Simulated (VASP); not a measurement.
# Ba6Zr6HO18 (a cell with a defect) in VASP: electric field gradients with HSE06

Aim: the electric field gradients of Ba6Zr6HO18 (a cell with a defect) with HSE06.

Everything below comes from runs of VASP 6.6.1. Logs are shortened: lines on timing, memory, paths and dates and some standing lists are left out, and cuts for length are marked.

### Step 1. The cell of the first run

The cell holds a defect, 31 atoms: a = 5.957 Å, b = 8.420 Å, c = 10.314 Å, α = 114.09°, β = 73.26°, γ = 90.00°.

### Step 2. Electric field gradients, HSE06, collinear spin

POSCAR

```
Ba6Zr6HO18
1.0
    2.9769652000      2.9769652000      4.2139422900
    5.9539304100     -5.9539304100      0.0000000000
    2.9769652000      8.9308956200     -4.2139422900
Ba Zr O H
6 6 18 1
Direct
    0.5066812033      0.2490880142     -0.0018239717
    0.8088868351      0.9072947844      0.3145895689
    0.1749789831      0.5867672549      0.6735345097
    0.4933187967      0.7509119858      0.0018239717
    0.8250210169      0.4132327451      0.3264654903
    0.1911131649      0.0927052156      0.6854104311
    0.6766457372      0.8290488124      0.6638351107
    0.0000000000      0.5000000000      0.0000000000
    0.3233542628      0.1709511876      0.3361648893
    0.0000000000      0.0000000000      0.0000000000
    0.3233542628      0.6652137017      0.3361648893
    0.6766457372      0.3347862983      0.6638351107
    0.1541759282      0.0820034147      0.1733986135
    0.5000000000      0.7446845738      0.5000000000
    0.8458240718      0.4086048011      0.8266013865
    0.8458240718      0.9179965853      0.8266013865
    0.1541759282      0.5913951989      0.1733986135
    0.5000000000      0.2553154262      0.5000000000
    0.6137337203      0.5980013609      0.6960027217
   -0.0191911715      0.2559310026      0.0118620052
    0.3493419156      0.9162926589      0.3325853179
    0.3862662797      0.4019986391      0.3039972783
    0.6506580844      0.0837073411      0.6674146821
    1.0191911715      0.7440689974      0.9881379948
    0.3364877809      0.9352322506      0.8394539945
    0.6635122191      0.5957782561      0.1605460055
    0.0000000000      0.2893375327      0.5000000000
    0.0000000000      0.7106624673      0.5000000000
    0.3364877809      0.4042217439      0.8394539945
    0.6635122191      0.0647677494      0.1605460055
    0.0000000000      0.0000000000      0.5000000000
```

INCAR.step1

```
PREC = Accurate ; ENCUT = 520
ISMEAR = -1 ; SIGMA = 0.01
LREAL = Auto ; LASPH = True
NELM = 150 ; ALGO = Normal
ISIF = 2 ; LWAVE = True
LCHARG = False ; ISPIN = 2
MAGMOM = 0 0 0 0 0 0 0 0 0 0 0 0 0 0 0 0 0 0 0 0 0.11 0 0.11 0 0 0 0 0 0 0 0.53 ; LORBIT = 11
NUPDOWN = 1.0 ; LMAXMIX = 4
GGA = PE ; EDIFF = 1E-5
NBANDS = 146 ; LUSENCCL = False
```

INCAR.step2

```
PREC = Accurate ; ENCUT = 520
EDIFF = 1E-8 ; ISMEAR = -1
SIGMA = 0.01 ; LREAL = Auto
LASPH = True ; NELM = 150
ALGO = Normal ; ISIF = 2
LWAVE = False ; LCHARG = False
ISPIN = 2 ; MAGMOM = 0 0 0 0 0 0 0 0 0 0 0 0 0 0 0 0 0 0 0 0 0.11 0 0.11 0 0 0 0 0 0 0 0.53
LORBIT = 11 ; NUPDOWN = 1.0
LMAXMIX = 4 ; GGA = PE
LHFCALC = True ; HFSCREEN = 0.2079
PRECFOCK = Fast ; LEFG = True
ISTART = 1 ; NBANDS = 146
LUSENCCL = False
```

KPOINTS

```
regular mesh
0
Gamma
  2 1 1
```

Potentials or basis: VASP PAW PBE potentials, release 64 (Ba_sv, Zr_sv, O, H).

Launch:

```bash
cat potpaw_PBE.64/Ba_sv/POTCAR potpaw_PBE.64/Zr_sv/POTCAR potpaw_PBE.64/O/POTCAR potpaw_PBE.64/H/POTCAR > POTCAR
cp INCAR.step1 INCAR
mpirun -np 1 vasp_std > vasp.out
cp INCAR.step2 INCAR
mpirun -np 1 vasp_std > vasp.out
```

OUTCAR:

```text
PREC = Accurate
   ENCUT = 520
   EDIFF = 1E-8
   ISMEAR = -1
   LREAL = Auto
   LASPH = True
   NELM = 150
   ISIF = 2
   ISPIN = 2
   LORBIT = 11
   NUPDOWN = 1.0
   GGA = PE
   LHFCALC = True
   HFSCREEN = 0.2079
   PRECFOCK = Fast
   ISTART = 1

 ion  position               nearest neighbor table
   1  0.507  0.249  0.998-  22 2.74  25 2.85  29 2.85  20 2.87  23 2.96  16 2.98  15 2.98  26 3.02
                            30 3.02  17 3.09  13 3.09  20 3.09   8 3.62  10 3.62  11 3.67   9 3.67
   2  0.809  0.907  0.315-  31 2.37  21 2.69  26 2.75  30 2.75  17 2.92  13 2.92  24 2.93  18 3.00
                            14 3.00  23 3.15  21 3.28   8 3.52  10 3.52  11 3.55   9 3.55  12 3.79
   3  0.175  0.587  0.674-  19 2.69  24 2.81  27 2.82  28 2.82  18 2.94  14 2.94  16 2.96  15 2.96
                            25 3.05  29 3.05  19 3.28  22 3.31  10 3.60   8 3.60   7 3.62  12 3.62
   4  0.493  0.751  0.002-  19 2.74  30 2.85  26 2.85  24 2.87  21 2.96  13 2.98  17 2.98  29 3.02
                            25 3.02  15 3.09  16 3.09  24 3.09   8 3.62  10 3.62  12 3.67   7 3.67
   5  0.825  0.413  0.326-  22 2.69  20 2.81  28 2.82  27 2.82  14 2.94  18 2.94  13 2.96  17 2.96
                            30 3.05  26 3.05  22 3.28  19 3.31  10 3.60   8 3.60   9 3.62  11 3.62
   6  0.191  0.093  0.685-  31 2.37  23 2.69  29 2.75  25 2.75  15 2.92  16 2.92  20 2.93  14 3.00
                            18 3.00  21 3.15  23 3.28   8 3.52  10 3.52  12 3.55   7 3.55  11 3.79
   7  0.677  0.829  0.664-  28 2.08  16 2.08  19 2.12  14 2.12  23 2.13  25 2.18   6 3.55   3 3.62
                             3 3.65   5 3.66   4 3.67   1 3.67   2 3.79   6 3.79
   8  0.000  0.500  0.000-  26 2.10  29 2.10  20 2.11  24 2.11  15 2.11  17 2.11   2 3.52   6 3.52
                             5 3.60   3 3.60   1 3.62   4 3.62   1 3.68   4 3.68
   9  0.323  0.171  0.336-  27 2.08  13 2.08  22 2.12  18 2.12  21 2.13  30 2.18   2 3.55   5 3.62
[... 6 lines left out ...]
                             3 3.65   5 3.66   4 3.67   1 3.67   2 3.79   6 3.79
  13  0.154  0.082  0.173-   9 2.08  10 2.11   2 2.92   5 2.96   4 2.98   1 3.09
  14  0.500  0.745  0.500-   7 2.12  11 2.12   5 2.94   3 2.94   6 3.00   2 3.00
  15  0.846  0.409  0.827-  12 2.08   8 2.11   6 2.92   3 2.96   1 2.98   4 3.09
  16  0.846  0.918  0.827-   7 2.08  10 2.11   6 2.92   3 2.96   1 2.98   4 3.09
  17  0.154  0.591  0.173-  11 2.08   8 2.11   2 2.92   5 2.96   4 2.98   1 3.09
  18  0.500  0.255  0.500-   9 2.12  12 2.12   3 2.94   5 2.94   2 3.00   6 3.00
  19  0.614  0.598  0.696-   7 2.12  12 2.12   3 2.69   4 2.74   3 3.28   5 3.31
  20  0.981  0.256  0.012-  10 2.11   8 2.11   5 2.81   1 2.87   6 2.93   1 3.09
  21  0.349  0.916  0.333-  11 2.13   9 2.13   2 2.69   4 2.96   6 3.15   2 3.28
  22  0.386  0.402  0.304-   9 2.12  11 2.12   5 2.69   1 2.74   5 3.28   3 3.31
  23  0.651  0.084  0.667-  12 2.13   7 2.13   6 2.69   1 2.96   2 3.15   6 3.28
  24  0.019  0.744  0.988-  10 2.11   8 2.11   3 2.81   4 2.87   2 2.93   4 3.09
  25  0.336  0.935  0.839-  10 2.10   7 2.18   6 2.75   1 2.85   4 3.02   3 3.05
  26  0.664  0.596  0.161-   8 2.10  11 2.18   2 2.75   4 2.85   1 3.02   5 3.05
  27  0.000  0.289  0.500-   9 2.08  12 2.08   3 2.82   5 2.82
  28  0.000  0.711  0.500-   7 2.08  11 2.08   5 2.82   3 2.82
  29  0.336  0.404  0.839-   8 2.10  12 2.18   6 2.75   1 2.85   4 3.02   3 3.05
  30  0.664  0.065  0.161-  10 2.10   9 2.18   2 2.75   4 2.85   1 3.02   5 3.05
  31  0.000  0.000  0.500-   2 2.37   6 2.37

  LATTYP: Found a base centered monoclinic cell.
 ALAT       =    18.8314507437
 B/A-ratio  =     0.4471311982
 C/A-ratio  =     0.3163151411
 COS(beta)  =    -0.3154415074

  Lattice vectors:

 A1 = (  -8.9308956100,  -2.9769652100,   4.2139422900)
 A2 = (  -2.9769652000,  -8.9308956200,   4.2139422900)
 A3 = (   2.9769652000,   2.9769652000,   4.2139422900)

Analysis of symmetry for initial positions (statically):
=====================================================================
 Subroutine PRICEL returns:
 Original cell was already a primitive cell.

 Routine SETGRP: Setting up the symmetry group for a
 base centered monoclinic supercell.

 Subroutine GETGRP returns: Found  4 space group operations
 (whereof  2 operations were pure point group operations)
 out of a pool of  4 trial point group operations.

The static configuration has the point symmetry S_2 .
 The point group associated with its full space group is C_2h.

Analysis of symmetry for dynamics (positions and initial velocities):
=====================================================================
 Subroutine PRICEL returns:
 Original cell was already a primitive cell.

 Routine SETGRP: Setting up the symmetry group for a
 base centered monoclinic supercell.

 Subroutine GETGRP returns: Found  4 space group operations
[... 221 lines left out ...]
      1     -47.5437      1.00000
      2     -47.5403      1.00000
      3     -47.5396      1.00000
      4     -47.5363      1.00000
      5     -47.3767      1.00000
      6     -47.3732      1.00000
[... 259 lines left out ...]
    131       9.5001      0.00000
    132       9.5498      0.00000
 Fermi energy:         2.9432310328

 spin component 2

 k-point     1 :       0.0000    0.0000    0.0000
  band No.  band energies     occupation
      1     -47.5477      1.00000
      2     -47.5444      1.00000
      3     -47.5436      1.00000
      4     -47.5404      1.00000
      5     -47.3766      1.00000
      6     -47.3731      1.00000
[... 259 lines left out ...]
    131       9.4991      0.00000
    132       9.5584      0.00000
 [bands above 132 left out]

------------------------ aborting loop because EDIFF is reached ----------------------------------------

  FORCE on cell =-STRESS in cart. coord.  units (eV):
  Direction    XX          YY          ZZ          XY          YZ          ZX
  --------------------------------------------------------------------------------------
  -------------------------------------------------------------------------------------
  Total       -0.3432119     -0.3432119     -0.2523346      3.9713365      0.8458022      0.8458042
  in kB       -1.2270311     -1.2270311     -0.9021319     14.1980901      3.0238627      3.0238696
  external PRESSURE =      -1.1187314 kB  Pullay stress =       0.0000000 kB

 VOLUME and BASIS-vectors are now :
 -----------------------------------------------------------------------------
  energy-cutoff  :      520.00
  volume of cell :      448.14
      direct lattice vectors                 reciprocal lattice vectors
     2.976965200  2.976965200  4.213942290     0.055985427  0.055985427  0.158204983
     5.953930410 -5.953930410  0.000000000     0.111970853 -0.055985426 -0.039551246
     2.976965200  8.930895620 -4.213942290     0.055985427  0.055985427 -0.079102491

 POSITION                                       TOTAL-FORCE (eV/Angst)
 -----------------------------------------------------------------------------------
      5.96296      8.93993     -2.07113        -0.007960     -0.007960     -0.005037
      8.74652     -0.18438      2.08294        -0.010938     -0.010938      0.004216
      6.01957      3.04260     -2.10088        -0.012987     -0.012987     -0.016493
      5.94490     -2.98600      2.07113         0.007960      0.007960      0.005037
      5.88829      2.91133      2.10088         0.012987      0.012987      0.016493
      3.16134      6.13831     -2.08294         0.010938      0.010938     -0.004216
[... 23 lines left out ...]
      2.83882      3.02345      2.11947         0.061975     -0.029559      0.050619
      1.48848      4.46545     -2.10697        -0.000000     -0.000000     -0.000000
 -----------------------------------------------------------------------------------
    total drift:                                0.000000     -0.000000     -0.000000

  FREE ENERGIE OF THE ION-ELECTRON SYSTEM (eV)
  ---------------------------------------------------
  free  energy   TOTEN  =      -298.8035320713 eV

  energy  without entropy=     -298.8035320713  energy(sigma->0) =     -298.80353207

 Electric field gradients (V/A^2)
---------------------------------------------------------------------
 ion       V_xx      V_yy      V_zz      V_xy      V_xz      V_yz
---------------------------------------------------------------------
   1     -12.552   -12.552    25.104   -50.451    24.812    24.811
   2       2.863     2.862    -5.725   -15.753   -22.554   -22.555
   3     -12.002   -12.003    24.005   -38.078   -16.049   -16.049
   4     -12.552   -12.552    25.104   -50.451    24.812    24.811
   5     -12.002   -12.003    24.005   -38.078   -16.049   -16.049
   6       2.863     2.862    -5.725   -15.753   -22.554   -22.555
[... 23 lines left out ...]
  30       0.139    -0.017    -0.122     5.209    -2.277     0.927
  31       2.078     2.079    -4.157     4.120    -0.032    -0.033
---------------------------------------------------------------------

 Electric field gradients after diagonalization (V/A^2)
 (convention: |V_zz| > |V_xx| > |V_yy|)
----------------------------------------------------------------------
 ion       V_xx      V_yy      V_zz     asymmetry (V_yy - V_xx)/ V_zz
----------------------------------------------------------------------
   1      37.899    37.370   -75.269       0.007
   2      22.790    18.615   -41.405       0.101
   3      30.405    26.075   -56.480       0.077
   4      37.899    37.370   -75.269       0.007
   5      30.405    26.075   -56.480       0.077
   6      22.790    18.615   -41.405       0.101
[... 23 lines left out ...]
  30       5.456     0.569    -6.025       0.811
  31      -4.157    -2.042     6.199       0.341
----------------------------------------------------------------------

           NMR quadrupolar parameters

 Cq : quadrupolar parameter    Cq=e*Q*V_zz/h
 eta: asymmetry parameters     (V_yy - V_xx)/ V_zz
 Q  : nuclear electric quadrupole moment in mb (millibarn)
----------------------------------------------------------------------
 ion       Cq(MHz)       eta       Q (mb)
----------------------------------------------------------------------
   1      -0.182       0.007       1.000
   2      -0.100       0.101       1.000
   3      -0.137       0.077       1.000
   4      -0.182       0.007       1.000
   5      -0.137       0.077       1.000
   6      -0.100       0.101       1.000
[... 23 lines left out ...]
  30      -0.015       0.811       1.000
  31       0.015       0.341       1.000
----------------------------------------------------------------------

 total charge

# of ion       s       p       d       tot
------------------------------------------
    1        1.999   5.643   0.243   7.884
    2        2.004   5.637   0.290   7.931
    3        2.000   5.643   0.257   7.900
    4        1.999   5.643   0.243   7.884
    5        2.000   5.643   0.257   7.900
    6        2.004   5.637   0.290   7.931
[... 23 lines left out ...]
   30        1.562   3.512   0.000   5.075
   31        0.445   0.006   0.000   0.451
--------------------------------------------------
tot         53.704 133.631   9.278 196.613

 magnetization (x)

# of ion       s       p       d       tot
------------------------------------------
    1        0.000   0.000   0.000   0.000
    2        0.002   0.011   0.020   0.034
    3        0.000   0.000   0.001   0.001
    4        0.000   0.000   0.000   0.000
    5        0.000   0.000   0.001   0.001
    6        0.002   0.011   0.020   0.034
[... 23 lines left out ...]
   30        0.000   0.003   0.000   0.003
   31        0.331   0.001   0.000   0.332
--------------------------------------------------
tot          0.351   0.281   0.024   0.656
```

Wall time 12 min (1 × NVIDIA H100 80GB with 1 thread of AMD EPYC 7R13 (Zen 3), shared host); peak memory 1.6 GiB.

Results:

```yaml
Free_energy: -298.8035 eV
Pressure: -0.1 GPa
Largest_force: 0.250 eV/Å
Net_moment: 1.00 μB per cell
Site_moments: Ba +0.00, +0.03 (each value once); Zr -0.01, +0.00 (each value once); O +0.00, +0.10, +0.03 (each value once); H +0.33 μB
Largest_electric_field_gradient_by_atom: Ba -75.3, -41.4, -56.5 (each value once); Zr +33.4, +25.4 (each value once); O -8.7, -6.7, +2.4, -20.5, +22.3, -6.0, +16.6 (each value once); H +6.2 V/Å²
Valence_electrons_inside_the_program's_atomic_spheres: Ba 7.88, 7.93, 7.90 (each value once); Zr 9.54, 9.57 (each value once); O 5.08, 5.07, 5.09, 5.06 (each value once); H 0.45
```

Forces on the atoms (eV/Å):
```
Ba  -0.008 -0.008 -0.005
Ba  -0.011 -0.011  0.004
Ba  -0.013 -0.013 -0.016
Ba   0.008  0.008  0.005
Ba   0.013  0.013  0.016
Ba   0.011  0.011 -0.004
Zr  -0.038  0.042 -0.160
Zr   0.000  0.000  0.000
Zr   0.038 -0.042  0.160
Zr   0.000  0.000  0.000
Zr  -0.042  0.038  0.160
Zr   0.042 -0.038 -0.160
O    0.005 -0.019  0.009
O    0.016 -0.016  0.000
O    0.019 -0.005 -0.009
O   -0.005  0.019 -0.009
O   -0.019  0.005  0.009
O   -0.016  0.016  0.000
O    0.016  0.016  0.249
O   -0.007 -0.007  0.072
O   -0.026 -0.026 -0.215
O   -0.016 -0.016 -0.249
O    0.026  0.026  0.215
O    0.007  0.007 -0.072
O   -0.062  0.030 -0.051
O   -0.030  0.062  0.051
O   -0.133  0.133  0.000
O    0.133 -0.133  0.000
O    0.030 -0.062 -0.051
O    0.062 -0.030  0.051
H    0.000  0.000  0.000
```

Electric field gradients, principal values (V/Å²):
```
 atom    least   middle  greatest (by size)
 1 Ba   37.370   37.899             -75.269
 2 Ba   18.615   22.790             -41.405
 3 Ba   26.075   30.405             -56.480
 4 Ba   37.370   37.899             -75.269
 5 Ba   26.075   30.405             -56.480
 6 Ba   18.615   22.790             -41.405
 7 Zr  -12.141  -21.259              33.400
 8 Zr   -0.820  -24.585              25.405
 9 Zr  -12.141  -21.259              33.400
10 Zr   -0.822  -24.582              25.404
11 Zr  -12.141  -21.259              33.400
12 Zr  -12.141  -21.259              33.400
 13 O    1.166    7.484              -8.650
 14 O    0.443    6.278              -6.721
 15 O    1.166    7.484              -8.650
 16 O    1.166    7.484              -8.650
 17 O    1.166    7.484              -8.650
 18 O    0.443    6.278              -6.721
 19 O   -0.949   -1.429               2.378
 20 O    8.598   11.929             -20.527
 21 O   -8.783  -13.489              22.273
 22 O   -0.949   -1.429               2.378
 23 O   -8.783  -13.489              22.273
 24 O    8.598   11.929             -20.527
 25 O    0.569    5.456              -6.025
 26 O    0.569    5.456              -6.026
 27 O   -7.004   -9.622              16.626
 28 O   -7.004   -9.622              16.626
 29 O    0.569    5.456              -6.026
 30 O    0.569    5.456              -6.025
 31 H   -2.042   -4.157               6.199
```

Caveat: the k points lie up to 0.82 Å⁻¹ apart, too coarse for converged energies, forces and pressures; without QUAD_EFG the Cq values of the log hold for a quadrupole moment of 1 mb, not for the nuclei; the PAW data sets were made with another functional, which shifts forces and pressure a little; the total moment is fixed, so each spin has its own Fermi level and the state may be an excited one.
